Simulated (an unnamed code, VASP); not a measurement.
# Cross-check of LaCoSi between VASP and the unnamed code, part 2 of 2

One calculation is typed for both programs; each brings its own data sets. How far apart do they land? The two relaxations start from unlike cells of this crystal (the structure described is the unnamed code's start), so only their ends are compared.

VASP 6.6.1 and the unnamed code.

So far: Starting point; the unnamed code: relaxation of cell and atoms, LDA.

### Step 3. VASP: relaxation of cell and atoms, LDA

Level of this step: LDA, zero-moment start; plane waves and PAW (La, Co, Si) (VASP).

Its own start cell and the same functional (in two slightly different forms), mesh and smearing now go to VASP, with its own data sets.

Lines of VASP's logs that name or quote its potential files are left out.

Contents of INCAR:

```
SYSTEM = LaCoSi
PREC = Accurate
ENCUT = 600
EDIFF = 1E-07
NELM = 200
ISMEAR = 0
SIGMA = 0.1
LREAL = .FALSE.
ALGO = Normal
GGA = CA
NBANDS = 33
ISPIN = 2
MAGMOM = 0 0 -0 -0 0 0
LASPH = .TRUE.
LMAXMIX = 6
AMIX = 0.2
BMIX = 1E-04
AMIX_MAG = 0.8
BMIX_MAG = 1E-04
LORBIT = 11
LWAVE = .FALSE.
LCHARG = .FALSE.
ISIF = 3
IBRION = 2
NSW = 80
EDIFFG = -0.005
GGA_COMPAT = .FALSE.
NELMIN = 4
KPAR = 2
```

Contents of POSCAR:

```
LaCoSi
1.0
    3.9338428825      0.0000000000      0.0000000000
    0.0000000000      3.9338428825      0.0000000000
    0.0000000000      0.0000000000      7.1524531193
La Co Si
2 2 2
Direct
    0.0000000000      0.4999998769      0.3177431280
    0.4999998769      0.0000000000      0.6822570089
    0.0000000000      0.0000000000      0.0000000000
    0.4999998769      0.4999998769      0.0000000000
    0.0000000000      0.4999998769      0.8392233980
    0.4999998769      0.0000000000      0.1607766020
```

Contents of KPOINTS:

```
Automatic mesh
0
Gamma
8 8 4
0 0 0
```

PAW data sets: La, Co and Si (LDA family, release 64).

Command:

```bash
> mpirun -np 2 vasp_std
```

Numbers of over 12 decimals in the logs are rounded to 6 here.

The log of the run:

```text
[banner, memory and clock lines left out]
running    2 mpi-ranks, on    1 nodes
 distrk:  each k-point on    1 cores,    2 groups
 distr:  one band on    1 cores,    1 groups

 POSCAR found type information on POSCAR LaCoSi
 POSCAR found :  3 types and       6 ions
 LDA part: xc-table for (Slater(with rela. corr.)+CA(PZ))
 , standard interpolation
 POSCAR, INCAR and KPOINTS ok, starting setup
 FFT: planning ... GRIDC
 FFT: planning ... GRID_SOFT
 FFT: planning ... GRID
 WAVECAR not read
 entering main loop
       N       E                     dE             d eps       ncg     rms          rms(c)
DAV:   1     0.458156664082E+03    0.45816E+03   -0.19239E+04  6020   0.235E+03
DAV:   2     0.520477112829E+02   -0.40611E+03   -0.37706E+03  7404   0.368E+02
DAV:   3    -0.378858135608E+02   -0.89934E+02   -0.85969E+02  8869   0.195E+02
DAV:   4    -0.482829265964E+02   -0.10397E+02   -0.98099E+01 11384   0.675E+01
DAV:   5    -0.493290831771E+02   -0.10462E+01   -0.10184E+01 11136   0.211E+01    0.246E+01
DAV:   6    -0.537349012394E+02   -0.44058E+01   -0.97433E+01 10240   0.106E+02    0.285E+01
DAV:   7    -0.434648271383E+02    0.10270E+02   -0.34450E+01  9437   0.765E+01    0.669E+00
DAV:   8    -0.443502922536E+02   -0.88547E+00   -0.11383E+01 10640   0.194E+01    0.871E+00
DAV:   9    -0.439416856502E+02    0.40861E+00   -0.29375E+00 11592   0.174E+01    0.301E+00
DAV:  10    -0.438766323837E+02    0.65053E-01   -0.22287E-01  9616   0.317E+00    0.157E+00
DAV:  11    -0.438515352499E+02    0.25097E-01   -0.88895E-02 11392   0.273E+00    0.554E-01
DAV:  12    -0.438532061606E+02   -0.16709E-02   -0.16735E-02 10840   0.944E-01    0.479E-01
DAV:  13    -0.438513803968E+02    0.18258E-02   -0.48967E-03  9008   0.778E-01    0.197E-01
DAV:  14    -0.438511819731E+02    0.19842E-03   -0.14129E-03 10544   0.281E-01    0.125E-01
DAV:  15    -0.438510250279E+02    0.15695E-03   -0.10195E-03 10824   0.238E-01    0.389E-02
DAV:  16    -0.438510262108E+02   -0.11829E-05   -0.15946E-04 11176   0.854E-02    0.384E-02
DAV:  17    -0.438510256953E+02    0.51552E-06   -0.23910E-05 11128   0.413E-02    0.266E-02
DAV:  18    -0.438510215626E+02    0.41327E-05   -0.23362E-05 11128   0.463E-02    0.887E-03
DAV:  19    -0.438510217066E+02   -0.14402E-06   -0.24438E-06 10056   0.119E-02    0.448E-03
DAV:  20    -0.438510216781E+02    0.28443E-07   -0.70203E-07  8936   0.772E-03
   1 F= -.43851022E+02 E0= -.43841945E+02  d E =-.438510E+02  mag=     0.0029
 curvature:   0.00 expect dE= 0.000E+00 dE for cont linesearch  0.000E+00
 trial: gam= 0.00000 g(F)=  0.173E-05 g(S)=  0.190E-04 ort = 0.000E+00 (trialstep = 0.100E+01)
 search vector abs. value=  0.207E-04
 bond charge predicted
       N       E                     dE             d eps       ncg     rms          rms(c)
DAV:   1    -0.438512493955E+02   -0.22769E-03   -0.38992E-03  8318   0.673E-01    0.145E-01
DAV:   2    -0.438518699481E+02   -0.62055E-03   -0.44139E-03 10624   0.843E-01    0.249E-01
DAV:   3    -0.438510477086E+02    0.82224E-03   -0.24208E-03 10703   0.595E-01    0.436E-02
DAV:   4    -0.438510328547E+02    0.14854E-04   -0.29860E-04  9554   0.133E-01    0.312E-02
DAV:   5    -0.438510214300E+02    0.11425E-04   -0.44320E-05 11424   0.641E-02    0.850E-03
DAV:   6    -0.438510199235E+02    0.15066E-05   -0.91158E-06 10829   0.316E-02    0.730E-03
DAV:   7    -0.438510194660E+02    0.45746E-06   -0.25383E-06 11695   0.123E-02    0.355E-03
DAV:   8    -0.438510194003E+02    0.65759E-07   -0.41915E-07  7197   0.596E-03
   2 F= -.43851019E+02 E0= -.43841916E+02  d E =0.227787E-05  mag=     0.0017
 trial-energy change:    0.000002  1 .order   -0.000001   -0.000021    0.000018
 step:   0.4001(harm=  0.5347)  dis= 0.00007  next Energy=   -43.851026 (dE=-0.391E-05)
 bond charge predicted
       N       E                     dE             d eps       ncg     rms          rms(c)
DAV:   1    -0.438511093530E+02   -0.89887E-04   -0.14071E-03  8268   0.405E-01    0.873E-02
DAV:   2    -0.438513390863E+02   -0.22973E-03   -0.15978E-03 10652   0.511E-01    0.151E-01
DAV:   3    -0.438510361087E+02    0.30298E-03   -0.88266E-04 10751   0.359E-01    0.261E-02
DAV:   4    -0.438510308858E+02    0.52228E-05   -0.10810E-04  9499   0.789E-02    0.190E-02
DAV:   5    -0.438510266720E+02    0.42138E-05   -0.16351E-05 11341   0.394E-02    0.508E-03
DAV:   6    -0.438510261373E+02    0.53472E-06   -0.34087E-06 10925   0.194E-02    0.446E-03
DAV:   7    -0.438510259495E+02    0.18780E-06   -0.85720E-07 10021   0.766E-03    0.211E-03
DAV:   8    -0.438510259201E+02    0.29335E-07   -0.19079E-07  6177   0.425E-03
   3 F= -.43851026E+02 E0= -.43841939E+02  d E =-.424201E-05  mag=     0.0010
 curvature:  -0.24 expect dE=-0.470E-06 dE for cont linesearch -0.682E-07
 trial: gam= 0.00000 g(F)=  0.134E-06 g(S)=  0.178E-05 ort =-0.240E-05 (trialstep = 0.880E+00)
 search vector abs. value=  0.192E-05
 reached required accuracy - stopping structural energy minimisation
```

From OUTCAR (step 3):

```text
ion  position               nearest neighbor table
   1  0.000  0.500  0.318-   6 3.00   6 3.00   6 3.00   6 3.00   4 3.01   3 3.01   4 3.01   3 3.01

  LATTYP: Found a simple tetragonal cell.
 ALAT       =     3.9338428825
 C/A-ratio  =     1.8181847453

 Subroutine GETGRP returns: Found 16 space group operations
 (whereof  8 operations were pure point group operations)

The static configuration has the point symmetry D_2d.
 The point group associated with its full space group is D_4h.

 Found     45 irreducible k-points:

   k-points           NKPTS =     45   k-points in BZ     NKDIM =     45   number of bands    NBANDS=     33

   dimension x,y,z NGX =    32 NGY =   32 NGZ =   60
   dimension x,y,z NGXF=    64 NGYF=   64 NGZF=  120

   ENCUT  =  600.0 eV  44.10 Ry    6.64 a.u.   7.86  7.86 14.29*2*pi/ulx,y,z

   NELECT =      48.0000    total number of electrons

 k-points in reciprocal lattice and weights: Automatic mesh
   0.00000000  0.00000000  0.00000000       0.004
   0.12500000  0.00000000  0.00000000       0.016
   0.25000000  0.00000000  0.00000000       0.016
   0.37500000  0.00000000  0.00000000       0.016
   0.50000000  0.00000000  0.00000000       0.008
   0.12500000  0.12500000  0.00000000       0.016
   0.25000000  0.12500000  0.00000000       0.031
   0.37500000  0.12500000  0.00000000       0.031
   0.50000000  0.12500000  0.00000000       0.016
[...]
0.50000000  0.37500000  0.50000000       0.016
   0.50000000  0.50000000  0.50000000       0.004

 average (electrostatic) potential at core
       1 -93.8343       2 -93.8343       3 -78.4296       4 -78.4297       5 -80.5690
       6 -80.5690

 E-fermi :   9.7431

 spin component 1
 k-point     1 :       0.0000    0.0000    0.0000
  band No.  band energies     occupation
    ...
     22       8.9486      1.00000
     23       9.3630      1.00000
     24       9.5206      0.99917
     25       9.5392      0.99803
     26       9.7213      0.62085
     27      11.1082      0.00000
     28      11.3694      0.00000
     29      11.3694      0.00000
     30      11.6175      0.00000
     31      11.6687      0.00000
    ...

 k-point     2 :       0.1250    0.0000    0.0000
  band No.  band energies     occupation
    ...
     21       8.6550      1.00000
     22       8.9300      1.00000
     23       9.5187      0.99924
     24       9.5318      0.99860
     25       9.6133      0.96680
     26       9.7999      0.21098
     27      10.9922      0.00000
     28      11.1537      0.00000
     29      11.4500      0.00000
     30      11.5273      0.00000
    ...

 k-point     3 :       0.2500    0.0000    0.0000
  band No.  band energies     occupation
    ...
     20       8.3494      1.00000
     21       8.3641      1.00000
     22       8.8650      1.00000
     23       9.2616      1.00000
     24       9.3152      1.00000
     25      10.0373      0.00002
     26      10.2154      0.00000
     27      10.7116      0.00000
     28      11.1200      0.00000
     29      11.2365      0.00000
    ...

 k-point     4 :       0.3750    0.0000    0.0000
  band No.  band energies     occupation
    ...
     20       7.9838      1.00000
     21       8.2302      1.00000
     22       8.7434      1.00000
     23       8.8119      1.00000
     24       9.0062      1.00000
     25      10.2604      0.00000
     26      10.3780      0.00000
     27      10.8255      0.00000
     28      11.2213      0.00000
     29      11.3276      0.00000
    ...

 k-point     5 :       0.5000    0.0000    0.0000
  band No.  band energies     occupation
    ...
     20       7.8316      1.00000
     21       8.3673      1.00000
     22       8.3673      1.00000
     23       8.7803      1.00000
     24       8.7803      1.00000
     25      10.2600      0.00000
     26      10.2600      0.00000
     27      11.3352      0.00000
     28      11.3352      0.00000
     29      11.4828      0.00000
    ...

 k-point     6 :       0.1250    0.1250    0.0000
  band No.  band energies     occupation
    ...
     21       8.7264      1.00000
     22       8.8739      1.00000
     23       9.4863      0.99986
     24       9.5778      0.99030
     25       9.6023      0.97672
     26       9.7809      0.29621
     27      10.5112      0.00000
     28      11.2352      0.00000
     29      11.4201      0.00000
     30      11.5802      0.00000
    ...

  Total       -0.0019455     -0.0019455     -0.0146416      0.0000000      0.0000000      0.0000000
  in kB       -0.0281538     -0.0281538     -0.2118830      0.0000000      0.0000000      0.0000000
  external PRESSURE =      -0.0893969 kB  Pullay stress =       0.0000000 kB

  energy-cutoff  :      600.00
  volume of cell :      110.71
      direct lattice vectors                 reciprocal lattice vectors
     3.934254553  0.000000000  0.000000000     0.254177758  0.000000000  0.000000000
     0.000000000  3.934254553  0.000000000     0.000000000  0.254177758  0.000000000
     0.000000000  0.000000000  7.152812738     0.000000000  0.000000000  0.139805142

 POSITION                                       TOTAL-FORCE (eV/Angst)
 -----------------------------------------------------------------------------------
      0.00000      1.96713      2.27283         0.000000      0.000000      0.001167
      1.96713      0.00000      4.87998         0.000000      0.000000     -0.001167
      0.00000      0.00000      0.00000         0.000000      0.000000      0.000000
      1.96713      1.96713      0.00000         0.000000      0.000000      0.000000
      0.00000      1.96713      6.00277        -0.000000      0.000000     -0.000174
      1.96713      0.00000      1.15004         0.000000      0.000000      0.000174
 -----------------------------------------------------------------------------------
    total drift:                                0.000209      0.000613     -0.000212

  FREE ENERGIE OF THE ION-ELECTRON SYSTEM (eV)
  ---------------------------------------------------
  free  energy   TOTEN  =       -43.8510259201 eV

  energy  without entropy=      -43.8328511867  energy(sigma->0) =      -43.84193855

 reached required accuracy - stopping structural energy minimisation

 total charge
# of ion       s       p       d       f       tot
--------------------------------------------------
    1        2.059   5.588   0.929   0.153   8.729
    2        2.059   5.588   0.929   0.153   8.729
    3        0.486   0.573   7.484   0.000   8.543
    4        0.486   0.573   7.484   0.000   8.543
    5        0.783   0.941   0.000   0.000   1.724
    6        0.783   0.941   0.000   0.000   1.724
--------------------------------------------------
tot          6.657  14.202  16.826   0.307  37.991

 magnetization (x)
# of ion       s       p       d       f       tot
--------------------------------------------------
    1       -0.000  -0.000  -0.000  -0.000  -0.000
    2       -0.000  -0.000  -0.000  -0.000  -0.000
    3        0.000  -0.000   0.001   0.000   0.001
    4        0.000  -0.000   0.001   0.000   0.001
    5       -0.000  -0.000   0.000   0.000  -0.000
    6       -0.000  -0.000   0.000   0.000  -0.000
--------------------------------------------------
tot          0.000  -0.000   0.001  -0.000   0.001

[... 6 further parts left out ...]
```

CONTCAR:

```
LaCoSi
   1.00000000000000
     3.9342545528057014    0.0000000000000000    0.0000000000000000
     0.0000000000000000    3.9342545528057014    0.0000000000000000
     0.0000000000000000    0.0000000000000000    7.1528127380982598
  La              Co              Si
     2     2     2
Direct
     0.0000000000000000    0.4999998768999987    0.3177532583649716
     0.4999998768999987    0.0000000000000000    0.6822468785350272
     0.0000000000000000    0.0000000000000000    0.0000000000000000
     0.4999998768999987    0.4999998768999987    0.0000000000000000
     0.0000000000000000    0.4999998768999987    0.8392181066382082
     0.4999998768999987    0.0000000000000000    0.1607818933617918
```

This run allows spin, but its moments start at zero, where symmetry between the spins tends to hold them, although Co can carry a moment. The run keeps the 16 symmetry operations of its start, so it cannot find a distortion of lower symmetry.

### Step 4. Comparison

Known differences besides the potentials themselves: the two LDA forms differ slightly; the data sets hold 64 valence electrons in the unnamed code (on its default PAW (the set named soft_2) files) and 48 in VASP; the cutoff is 420 eV in the unnamed code and 600 eV in VASP; VASP's log shows a relativistic correction to its local exchange, the unnamed code's none; the unnamed code adds a Pulay correction to the stress that steers its cell, VASP none. Total energies have different zeros and are not compared.

Both answers:

```
                                         quantity  unnamed   VASP  difference
                                      volume (Å³)  110.75  110.71     +0.03 %
edge a after relaxation, in the typed setting (Å)   3.929   3.934     -0.12 %
edge c after relaxation, in the typed setting (Å)   7.173   7.153     +0.28 %
```

### Step 5. Outcome

| Property | Result |
| --- | --- |
| difference in edge c after relaxation, in the typed setting (relaxation of cell and atoms, LDA) | 0.28 % |

**Reading.** The difference in edge c after relaxation, in the typed setting is 0.28 % (relaxation of cell and atoms, LDA), within the 1.2 % picked in this series as the mark of a large difference, as far as the stopping tolerances let one tell. The data sets hold unlike numbers of valence electrons (64 in the unnamed code and 48 in VASP), so part of the differences may come from the potentials. 1 further pair of this series is not shown here. Such differences can come from data sets, numerical settings and the points named under the comparisons, not from the functional's error against experiment.

[Lines on the potential files, build, host, timing and source positions are cut from VASP's logs without a mark.]

[Logs are printed without paths, hosts, clocks, repeated set-up lines and the standing remarks that a program may print on its own settings, such as how far it seeks lower states.]

[Hosts, paths, dates, database ids (printed as entryN), source tags and the programs' standing remarks are cut or masked in the printed files.]

[VASP runs that did not converge can be left out without a line of their own.]
